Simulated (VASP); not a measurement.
# VN: structure and properties in VASP, part 5 of 8

Aim: relax VN, then compute properties on the relaxed cell. Left out of this account: 1 further run (relaxation: a spoilt try). The start is a computed cell from the Materials Project.

VASP 6.6.1, plane waves and PAW; the level of theory is named at each step.

Still holding for the runs below: The k-mesh is coarse for a metal.

So far. Step 5 (Magnetic order: antiferromagnetic, q = (1/2, 1/2, 0)): The energy lies +0.4 meV an atom from the first pattern, a difference of sampling, since both runs hold the same state. The moments fall under 0.1 μB, and the mesh shows no gap. Step 6 (The orders side by side): All patterns lost their moments. Runs that ended non-magnetic differ by up to 0.7 meV an atom among themselves, which is the error from the unlike meshes of the cells. The session goes on with moments started at or near zero.

### 7. Relaxing cell and atoms (LDA + U)

This step: LDA, DFT+U (V d 3 eV), zero-moment start; plane waves and PAW (V_sv, N) (VASP 6.6.1).

System of this step: VN. The structure is hexagonal, space group P-6m2 (No. 187). The conventional cell has a = 2.734 Å, b = 2.734 Å, c = 2.641 Å, α = 90.00°, β = 90.00°, γ = 120.00°. V has 6 N at 2.06 Å nearest. Nearest to N lie 6 V at 2.06 Å. Farther neighbours and most contacts between anions are not listed.

The start need not lie at this functional's minimum. ISIF = 3 frees volume, shape and positions, and EDIFFG sets the threshold on forces and stress at which the search stops.

INCAR

```
SYSTEM = VN
PREC = Accurate
ENCUT = 520
EDIFF = 1E-06
NELM = 100
ISMEAR = 0
SIGMA = 0.05
LREAL = .FALSE.
ALGO = Normal
GGA = CA
NBANDS = 16
ISPIN = 2
MAGMOM = 0 -0
LDAU = .TRUE.
LDAUTYPE = 2
LDAUL = 2 -1
LDAUU = 3 0
LDAUJ = 0 0
LDAUPRINT = 1
LASPH = .TRUE.
LMAXMIX = 4
LORBIT = 11
LWAVE = .FALSE.
LCHARG = .FALSE.
KPAR = 4
IBRION = 2
NSW = 60
ISIF = 3
EDIFFG = -0.01
```

POSCAR

```
VN
1.0
    2.7338961659      0.0000000000      0.0000000000
   -1.3669480830      2.3676235310      0.0000000000
    0.0000000000      0.0000000000      2.6413502300
V N
1 1
Direct
    0.6666666700      0.3333333300      0.0000000000
    0.3333333300      0.6666666700      0.5000000000
```

KPOINTS

```
Automatic mesh
0
Gamma
9 9 8
0 0 0
```

PAW data sets: V_sv and N (LDA family, release 64).

Started as:

```console
mpirun -np 4 vasp_std
```

Output:

```text
[... set-up lines as in an earlier step ...]
 entering main loop
       N       E                     dE             d eps       ncg     rms          rms(c)
DAV:   1     0.161968973614E+03    0.16197E+03   -0.11081E+04  3840   0.131E+03
DAV:   2    -0.192888552595E+02   -0.18126E+03   -0.17514E+03  4128   0.385E+02
DAV:   3    -0.241667190742E+02   -0.48779E+01   -0.48592E+01  4544   0.706E+01
DAV:   4    -0.241903234035E+02   -0.23604E-01   -0.23603E-01  4600   0.540E+00
DAV:   5    -0.241905214730E+02   -0.19807E-03   -0.19807E-03  4504   0.463E-01    0.309E+01
DAV:   6    -0.197099086846E+02    0.44806E+01   -0.19609E+01  5232   0.606E+01    0.882E+00
DAV:   7    -0.188125628705E+02    0.89735E+00   -0.49324E+00  4664   0.288E+01    0.896E+00
DAV:   8    -0.187043717754E+02    0.10819E+00   -0.76655E-01  4088   0.118E+01    0.195E+00
DAV:   9    -0.186676287790E+02    0.36743E-01   -0.81780E-02  4480   0.417E+00    0.345E-01
DAV:  10    -0.186673026694E+02    0.32611E-03   -0.53324E-03  4208   0.797E-01    0.353E-01
DAV:  11    -0.186668532307E+02    0.44944E-03   -0.96724E-04  4184   0.403E-01    0.788E-02
DAV:  12    -0.186668649459E+02   -0.11715E-04   -0.31117E-05  4160   0.561E-02    0.156E-02
DAV:  13    -0.186668640564E+02    0.88945E-06   -0.21087E-06  3712   0.206E-02
   1 F= -.18666864E+02 E0= -.18666770E+02  d E =-.186669E+02  mag=    -0.0000
 curvature:   0.00 expect dE= 0.000E+00 dE for cont linesearch  0.000E+00
 trial: gam= 0.00000 g(F)=  0.327E-43 g(S)=  0.375E-01 ort = 0.000E+00 (trialstep = 0.100E+01)
 search vector abs. value=  0.375E-01
 bond charge predicted
       N       E                     dE             d eps       ncg     rms          rms(c)
DAV:   1    -0.192155686373E+02   -0.54870E+00   -0.11159E+01  3840   0.478E+01    0.103E+01
DAV:   2    -0.187677181776E+02    0.44785E+00   -0.18985E+00  3888   0.206E+01    0.266E+00
DAV:   3    -0.186687103310E+02    0.99008E-01   -0.21051E-01  5376   0.601E+00    0.136E+00
DAV:   4    -0.186510056553E+02    0.17705E-01   -0.68022E-02  3888   0.338E+00    0.705E-01
DAV:   5    -0.186498702425E+02    0.11354E-02   -0.40986E-03  4064   0.868E-01    0.150E-01
DAV:   6    -0.186497493606E+02    0.12088E-03   -0.67243E-04  4496   0.299E-01    0.235E-02
DAV:   7    -0.186497515671E+02   -0.22065E-05   -0.21797E-05  4192   0.708E-02    0.905E-03
DAV:   8    -0.186497506880E+02    0.87907E-06   -0.17994E-06  3216   0.216E-02
   2 F= -.18649751E+02 E0= -.18649657E+02  d E =0.171134E-01  mag=     0.0000
[...]
3 F= -.18673422E+02 E0= -.18673328E+02  d E =-.655765E-02  mag=    -0.0000
[...]
4 F= -.18673417E+02 E0= -.18673324E+02  d E =-.655270E-02  mag=     0.0000
[...]
5 F= -.18673439E+02 E0= -.18673347E+02  d E =-.225662E-04  mag=     0.0000
[...]
6 F= -.18673451E+02 E0= -.18673358E+02  d E =-.343047E-04  mag=    -0.0000
[...]
7 F= -.18673451E+02 E0= -.18673358E+02  d E =0.438529E-06  mag=    -0.0000
 trial-energy change:    0.000000  1 .order   -0.000001   -0.000016    0.000014
 step:   0.4331(harm=  0.4331)  dis= 0.00000  next Energy=   -18.673455 (dE=-0.443E-05)
 bond charge predicted
       N       E                     dE             d eps       ncg     rms          rms(c)
DAV:   1    -0.186734963458E+02   -0.45355E-04   -0.82306E-04  3840   0.418E-01    0.840E-02
DAV:   2    -0.186734675019E+02    0.28844E-04   -0.16211E-04  3920   0.189E-01    0.265E-02
DAV:   3    -0.186734568389E+02    0.10663E-04   -0.18979E-05  5312   0.606E-02    0.116E-02
DAV:   4    -0.186734556142E+02    0.12247E-05   -0.50783E-06  4000   0.270E-02    0.503E-03
DAV:   5    -0.186734555398E+02    0.74382E-07   -0.30542E-07  1968   0.641E-03
   8 F= -.18673456E+02 E0= -.18673363E+02  d E =-.447562E-05  mag=     0.0000
 curvature:  -0.22 expect dE=-0.291E-06 dE for cont linesearch -0.248E-06
 trial: gam= 0.00000 g(F)=  0.433E-44 g(S)=  0.134E-05 ort =-0.485E-05 (trialstep = 0.728E+00)
 search vector abs. value=  0.134E-05
 reached required accuracy - stopping structural energy minimisation
```

The job ended after 26 s (4 MPI ranks of AMD EPYC 7R43, shared host; peak memory 0.43 GiB; 1.7 min of CPU time).

OUTCAR, selected parts (step 7):

```text
   k-points           NKPTS =     60   k-points in BZ     NKDIM =     60   number of bands    NBANDS=     16

   NELECT =      18.0000    total number of electrons

atom =   1  type =  1  l = 2

 onsite density matrix

spin component  1

  0.3422  0.0000  0.0000 -0.0000 -0.0000
  0.0000  0.2624  0.0000 -0.0000  0.0000
  0.0000  0.0000  0.3898 -0.0000  0.0000
 -0.0000 -0.0000 -0.0000  0.2624 -0.0000
 -0.0000  0.0000  0.0000 -0.0000  0.3422

spin component  2

 occupancies and eigenvectors

  o =  0.2624  v =  0.0000  0.0000  0.0000  0.0000  0.0000  0.0000  0.5485 -0.0000  0.8362 -0.0000      0.0000  0.0000  0.0000  0.0000  0.0000  0.0000  0.0000  0.0000  0.0000  0.0000
  o =  0.2624  v = -0.0000 -0.5485  0.0000 -0.8362  0.0000  0.0000  0.0000  0.0000  0.0000  0.0000      0.0000  0.0000  0.0000  0.0000  0.0000  0.0000  0.0000  0.0000  0.0000  0.0000
  o =  0.2624  v =  0.0000  0.0000  0.0000  0.0000  0.0000 -0.0000  0.8362 -0.0000 -0.5485 -0.0000      0.0000  0.0000  0.0000  0.0000  0.0000  0.0000  0.0000  0.0000  0.0000  0.0000
  o =  0.2624  v = -0.0000  0.8362 -0.0000 -0.5485 -0.0000  0.0000  0.0000  0.0000  0.0000  0.0000      0.0000  0.0000  0.0000  0.0000  0.0000  0.0000  0.0000  0.0000  0.0000  0.0000
  o =  0.3422  v =  0.0000  0.0000  0.0000  0.0000  0.0000 -1.0000 -0.0000  0.0000  0.0000 -0.0034      0.0000  0.0000  0.0000  0.0000  0.0000  0.0000  0.0000  0.0000  0.0000  0.0000
  o =  0.3422  v =  0.0000  0.0000  0.0000  0.0000  0.0000  0.0034 -0.0000  0.0000 -0.0000 -1.0000      0.0000  0.0000  0.0000  0.0000  0.0000  0.0000  0.0000  0.0000  0.0000  0.0000
  o =  0.3422  v = -1.0000 -0.0000  0.0000  0.0000 -0.0034  0.0000  0.0000  0.0000  0.0000  0.0000      0.0000  0.0000  0.0000  0.0000  0.0000  0.0000  0.0000  0.0000  0.0000  0.0000
  o =  0.3422  v =  0.0034 -0.0000  0.0000  0.0000 -1.0000  0.0000  0.0000  0.0000  0.0000  0.0000      0.0000  0.0000  0.0000  0.0000  0.0000  0.0000  0.0000  0.0000  0.0000  0.0000
  o =  0.3898  v = -0.0000 -0.0000 -1.0000  0.0000 -0.0000  0.0000  0.0000  0.0000  0.0000  0.0000      0.0000  0.0000  0.0000  0.0000  0.0000  0.0000  0.0000  0.0000  0.0000  0.0000
  o =  0.3898  v =  0.0000  0.0000  0.0000  0.0000  0.0000 -0.0000 -0.0000 -1.0000  0.0000 -0.0000      0.0000  0.0000  0.0000  0.0000  0.0000  0.0000  0.0000  0.0000  0.0000  0.0000

 E-fermi :  11.5463

 spin component 1
 k-point     1 :       0.0000    0.0000    0.0000
  band No.  band energies     occupation
    ...
      5      -5.7567      1.00000
      6       7.9172      1.00000
      7       7.9172      1.00000
      8       8.4888      1.00000
      9       9.8387      1.00000
     10      13.5937      0.00000
     11      13.5937      0.00000
     12      15.0046      0.00000
     13      15.0046      0.00000
     14      17.9222      0.00000
    ...

 k-point     2 :       0.1111    0.0000    0.0000
  band No.  band energies     occupation
    ...
      5      -5.5090      1.00000
      6       7.2622      1.00000
      7       8.0710      1.00000
      8       8.7499      1.00000
      9       9.4437      1.00000
     10      13.5413      0.00000
     11      14.0647      0.00000
     12      14.6450      0.00000
     13      14.8609      0.00000
     14      18.6451      0.00000
    ...

  Total        0.0014870      0.0014870      0.0071401     -0.0000000      0.0000000     -0.0000000
  in kB        0.1419548      0.1419548      0.6816179     -0.0000000      0.0000000     -0.0000000
  external PRESSURE =       0.3218425 kB  Pullay stress =       0.0000000 kB

 POSITION                                       TOTAL-FORCE (eV/Angst)
 -----------------------------------------------------------------------------------
      1.35877      0.78449     -0.00000        -0.000000     -0.000000      0.000000
     -0.00000      1.56898      1.31208         0.000000      0.000000     -0.000000
 -----------------------------------------------------------------------------------
    total drift:                               -0.000015      0.000009     -0.000000

  FREE ENERGIE OF THE ION-ELECTRON SYSTEM (eV)
  ---------------------------------------------------
  free  energy   TOTEN  =       -18.6734555398 eV

  energy  without entropy=      -18.6732697625  energy(sigma->0) =      -18.67336265

 reached required accuracy - stopping structural energy minimisation

 magnetization (x)
# of ion       s       p       d       tot
------------------------------------------
    1        0.000  -0.000   0.000   0.000
    2        0.000  -0.000   0.000   0.000
--------------------------------------------------
tot          0.000  -0.000   0.000   0.000

[... 6 parts as in an earlier step ...]

[... 10 further parts left out ...]
```

CONTCAR:

```
VN
   1.00000000000000
     2.7175463694449844    0.0000000000003445   -0.0000000000000000
    -1.3587731847718951    2.3534641919226904    0.0000000000000000
    -0.0000000000000000   -0.0000000000000000    2.6241620836457660
  V               N
     1     1
Direct
     0.6666666699999979    0.3333333300000021    0.0000000000000000
     0.3333333300000021    0.6666666699999979    0.5000000000000000
```

This run allows spin, but its moments start at zero, where symmetry between the spins tends to hold them, although V can carry a moment. The run keeps the 12 symmetry operations of its start, so it cannot find a distortion of lower symmetry.

The steps of the relaxation:

| step | energy less that of the first step (eV) | largest force (eV/Å) | pressure (GPa) | volume (Å³) |
| --- | --- | --- | --- | --- |
| 1 | 0.0000 | 0.0000 | -6.70 | 17.10 |
| 2 | 0.0171 | 0.0000 | 13.65 | 16.23 |
| 3 | -0.0066 | 0.0000 | 0.04 | 16.79 |
| 4 | -0.0066 | 0.0000 | -0.28 | 16.80 |
| 5 | -0.0066 | 0.0000 | -0.21 | 16.79 |
| 6 | -0.0066 | 0.0000 | -0.16 | 16.79 |
| 7 | -0.0066 | 0.0000 | 0.12 | 16.78 |
| 8 | -0.0066 | 0.0000 | 0.03 | 16.78 |

| conventional cell, symmetrised | before | after | change |
| --- | --- | --- | --- |
| a (Å) | 2.734 | 2.718 | -0.6 % |
| b (Å) | 2.734 | 2.718 | -0.6 % |
| c (Å) | 2.641 | 2.624 | -0.7 % |
| volume (Å³/atom) | 8.55 | 8.39 | -1.8 % |

Final coordinates:

```xyz
2
Lattice="2.7175 0.0000 0.0000 -1.3588 2.3535 0.0000 0.0000 0.0000 2.6242" Properties=species:S:1:pos:R:3 pbc="T T T"
V     1.3588    0.7845    0.0000
N     0.0000    1.5690    1.3121
```

Numbers from this step:

```
electrons                       : 18
bands                           : 16
irreducible k-points            : 60
symmetry operations             : 12
free energy (TOTEN)             : -18.67 eV
energy at zero smearing         : -18.67 eV
Fermi energy                    : 11.55 eV
pressure                        : 0.03218 GPa
SCF cycles over all ionic steps : 53
```

It ends with forces that vanish by symmetry and a pressure of 0.03 GPa.

### 8. Second relaxation

A relaxation keeps the plane waves of the cell it began with, so it is repeated from the new cell, on a basis made for it.

INCAR is that of step 7.

POSCAR

```
VN
1.0
    2.7175463694      0.0000000000      0.0000000000
   -1.3587731848      2.3534641919      0.0000000000
    0.0000000000      0.0000000000      2.6241620836
V N
1 1
Direct
    0.6666666700      0.3333333300      0.0000000000
    0.3333333300      0.6666666700      0.5000000000
```

KPOINTS is that of step 7.

Started as:

```console
mpirun -np 4 vasp_std
```

Output:

```text
[... set-up lines as in an earlier step ...]
 entering main loop
       N       E                     dE             d eps       ncg     rms          rms(c)
DAV:   1     0.161157259763E+03    0.16116E+03   -0.11204E+04  3840   0.132E+03
DAV:   2    -0.194234744457E+02   -0.18058E+03   -0.17426E+03  4144   0.387E+02
DAV:   3    -0.241386418300E+02   -0.47152E+01   -0.47003E+01  4440   0.702E+01
DAV:   4    -0.241612362275E+02   -0.22594E-01   -0.22593E-01  4704   0.531E+00
DAV:   5    -0.241614288805E+02   -0.19265E-03   -0.19265E-03  4408   0.455E-01    0.320E+01
DAV:   6    -0.196498547483E+02    0.45116E+01   -0.19126E+01  5232   0.606E+01    0.857E+00
DAV:   7    -0.188097496483E+02    0.84011E+00   -0.46179E+00  4656   0.282E+01    0.930E+00
DAV:   8    -0.187143168964E+02    0.95433E-01   -0.74945E-01  4048   0.118E+01    0.216E+00
DAV:   9    -0.186738890022E+02    0.40428E-01   -0.88016E-02  4448   0.438E+00    0.354E-01
DAV:  10    -0.186735280715E+02    0.36093E-03   -0.54719E-03  4224   0.806E-01    0.338E-01
DAV:  11    -0.186731259189E+02    0.40215E-03   -0.83828E-04  4144   0.383E-01    0.799E-02
DAV:  12    -0.186731366301E+02   -0.10711E-04   -0.28197E-05  4272   0.525E-02    0.131E-02
DAV:  13    -0.186731360538E+02    0.57630E-06   -0.13487E-06  3408   0.164E-02
   1 F= -.18673136E+02 E0= -.18673043E+02  d E =-.186731E+02  mag=    -0.0000
 curvature:   0.00 expect dE= 0.000E+00 dE for cont linesearch  0.000E+00
 trial: gam= 0.00000 g(F)=  0.165E-43 g(S)=  0.103E-04 ort = 0.000E+00 (trialstep = 0.100E+01)
 search vector abs. value=  0.103E-04
 reached required accuracy - stopping structural energy minimisation
```

Elapsed: 6.6 s, on 4 MPI ranks; peak memory 0.44 GiB.

OUTCAR, selected parts (step 8):

```text
   ENCUT  =  520.0 eV  38.22 Ry    6.18 a.u.   5.05  5.05  4.88*2*pi/ulx,y,z

   NELECT =      18.0000    total number of electrons

atom =   1  type =  1  l = 2

 onsite density matrix

spin component  1

  0.3422 -0.0000  0.0000  0.0000  0.0000
 -0.0000  0.2624  0.0000 -0.0000  0.0000
  0.0000  0.0000  0.3897 -0.0000  0.0000
  0.0000 -0.0000 -0.0000  0.2624  0.0000
  0.0000  0.0000  0.0000  0.0000  0.3422

spin component  2

  0.3423 -0.0000  0.0000  0.0000  0.0000
 -0.0000  0.2624  0.0000 -0.0000  0.0000
  0.0000  0.0000  0.3897 -0.0000  0.0000
  0.0000 -0.0000 -0.0000  0.2624  0.0000
  0.0000  0.0000  0.0000  0.0000  0.3423

 occupancies and eigenvectors

  o =  0.2624  v = -0.0000  0.5699 -0.0000  0.8217  0.0000  0.0000  0.0000  0.0000  0.0000  0.0000      0.0000  0.0000  0.0000  0.0000  0.0000  0.0000  0.0000  0.0000  0.0000  0.0000
  o =  0.2624  v =  0.0000  0.8217 -0.0000 -0.5699 -0.0000  0.0000  0.0000  0.0000  0.0000  0.0000      0.0000  0.0000  0.0000  0.0000  0.0000  0.0000  0.0000  0.0000  0.0000  0.0000
  o =  0.2624  v =  0.0000  0.0000  0.0000  0.0000  0.0000 -0.0000  0.5699  0.0000  0.8217 -0.0000      0.0000  0.0000  0.0000  0.0000  0.0000  0.0000  0.0000  0.0000  0.0000  0.0000
  o =  0.2624  v =  0.0000  0.0000  0.0000  0.0000  0.0000  0.0000  0.8217  0.0000 -0.5699 -0.0000      0.0000  0.0000  0.0000  0.0000  0.0000  0.0000  0.0000  0.0000  0.0000  0.0000
  o =  0.3422  v =  0.7701 -0.0000 -0.0000  0.0000 -0.6379  0.0000  0.0000  0.0000  0.0000  0.0000      0.0000  0.0000  0.0000  0.0000  0.0000  0.0000  0.0000  0.0000  0.0000  0.0000
  o =  0.3422  v =  0.6379  0.0000 -0.0000 -0.0000  0.7701  0.0000  0.0000  0.0000  0.0000  0.0000      0.0000  0.0000  0.0000  0.0000  0.0000  0.0000  0.0000  0.0000  0.0000  0.0000
  o =  0.3423  v =  0.0000  0.0000  0.0000  0.0000  0.0000  0.6538  0.0000 -0.0000 -0.0000  0.7567      0.0000  0.0000  0.0000  0.0000  0.0000  0.0000  0.0000  0.0000  0.0000  0.0000
  o =  0.3423  v =  0.0000  0.0000  0.0000  0.0000  0.0000 -0.7567  0.0000  0.0000 -0.0000  0.6538      0.0000  0.0000  0.0000  0.0000  0.0000  0.0000  0.0000  0.0000  0.0000  0.0000
  o =  0.3897  v =  0.0000  0.0000  1.0000 -0.0000  0.0000  0.0000  0.0000  0.0000  0.0000  0.0000      0.0000  0.0000  0.0000  0.0000  0.0000  0.0000  0.0000  0.0000  0.0000  0.0000
  o =  0.3897  v =  0.0000  0.0000  0.0000  0.0000  0.0000 -0.0000  0.0000 -1.0000  0.0000 -0.0000      0.0000  0.0000  0.0000  0.0000  0.0000  0.0000  0.0000  0.0000  0.0000  0.0000

 E-fermi :  11.5467

 spin component 1
 k-point     1 :       0.0000    0.0000    0.0000
  band No.  band energies     occupation
    ...
      5      -5.7565      1.00000
      6       7.9174      1.00000
      7       7.9174      1.00000
      8       8.4892      1.00000
      9       9.8389      1.00000
     10      13.5940      0.00000
     11      13.5940      0.00000
     12      15.0051      0.00000
     13      15.0051      0.00000
     14      17.9224      0.00000
    ...

 k-point     2 :       0.1111   -0.0000    0.0000
  band No.  band energies     occupation
    ...
      5      -5.5089      1.00000
      6       7.2624      1.00000
      7       8.0712      1.00000
      8       8.7503      1.00000
      9       9.4439      1.00000
     10      13.5416      0.00000
     11      14.0650      0.00000
     12      14.6454      0.00000
     13      14.8613      0.00000
     14      18.6452      0.00000
    ...

  Total       -0.0131372     -0.0131372     -0.0091165      0.0000000      0.0000000     -0.0000000
  in kB       -1.2541152     -1.2541152     -0.8702895      0.0000000      0.0000000     -0.0000000
  external PRESSURE =      -1.1261733 kB  Pullay stress =       0.0000000 kB

 POSITION                                       TOTAL-FORCE (eV/Angst)
 -----------------------------------------------------------------------------------
      1.35877      0.78449      0.00000         0.000000      0.000000      0.000000
     -0.00000      1.56898      1.31208        -0.000000     -0.000000      0.000000
 -----------------------------------------------------------------------------------
    total drift:                               -0.000015      0.000009     -0.000000

  FREE ENERGIE OF THE ION-ELECTRON SYSTEM (eV)
  ---------------------------------------------------
  free  energy   TOTEN  =       -18.6731360538 eV

  energy  without entropy=      -18.6729502632  energy(sigma->0) =      -18.67304316

 magnetization (x)
# of ion       s       p       d       tot
------------------------------------------
    1       -0.000   0.000  -0.000  -0.000
    2        0.000   0.000   0.000   0.000
--------------------------------------------------
tot          0.000   0.000  -0.000  -0.000

[... 5 parts as in an earlier step ...]

[... 13 further parts left out ...]
```

CONTCAR:

```
VN
   1.00000000000000
     2.7175463693999999    0.0000000000000000    0.0000000000000000
    -1.3587731848000000    2.3534641919000001    0.0000000000000000
     0.0000000000000000    0.0000000000000000    2.6241620835999999
  V               N
     1     1
Direct
     0.6666666699999979    0.3333333300000021    0.0000000000000000
     0.3333333300000021    0.6666666699999979    0.5000000000000000
```

Little changed from the start: no atom moved by 0.005 Å and no cell edge by 0.1 %.

Numbers from this step:

```
pressure                        : -0.1126 GPa
SCF cycles over all ionic steps : 13
```

It ends with forces that vanish by symmetry and a pressure of -0.11 GPa. The volume moved by under 0.01 %: the run met its threshold at the first step.

(Continued in part 6 of 8.)

[Lines on the potential files, build, host, timing and source positions are cut from VASP's logs without a mark.]

[Logs are printed without paths, hosts, clocks, repeated set-up lines and the standing remarks that a program may print on its own settings, such as how far it seeks lower states.]

[Hosts, paths, dates, database ids (printed as entryN), source tags and the programs' standing remarks are cut or masked in the printed files.]

[A measured line is paired with the nearest computed mode of its activity, which favours agreement.]

[In band tables of VASP the shares of atoms and orbitals are scaled to a sum of 1 inside the atoms' spheres.]
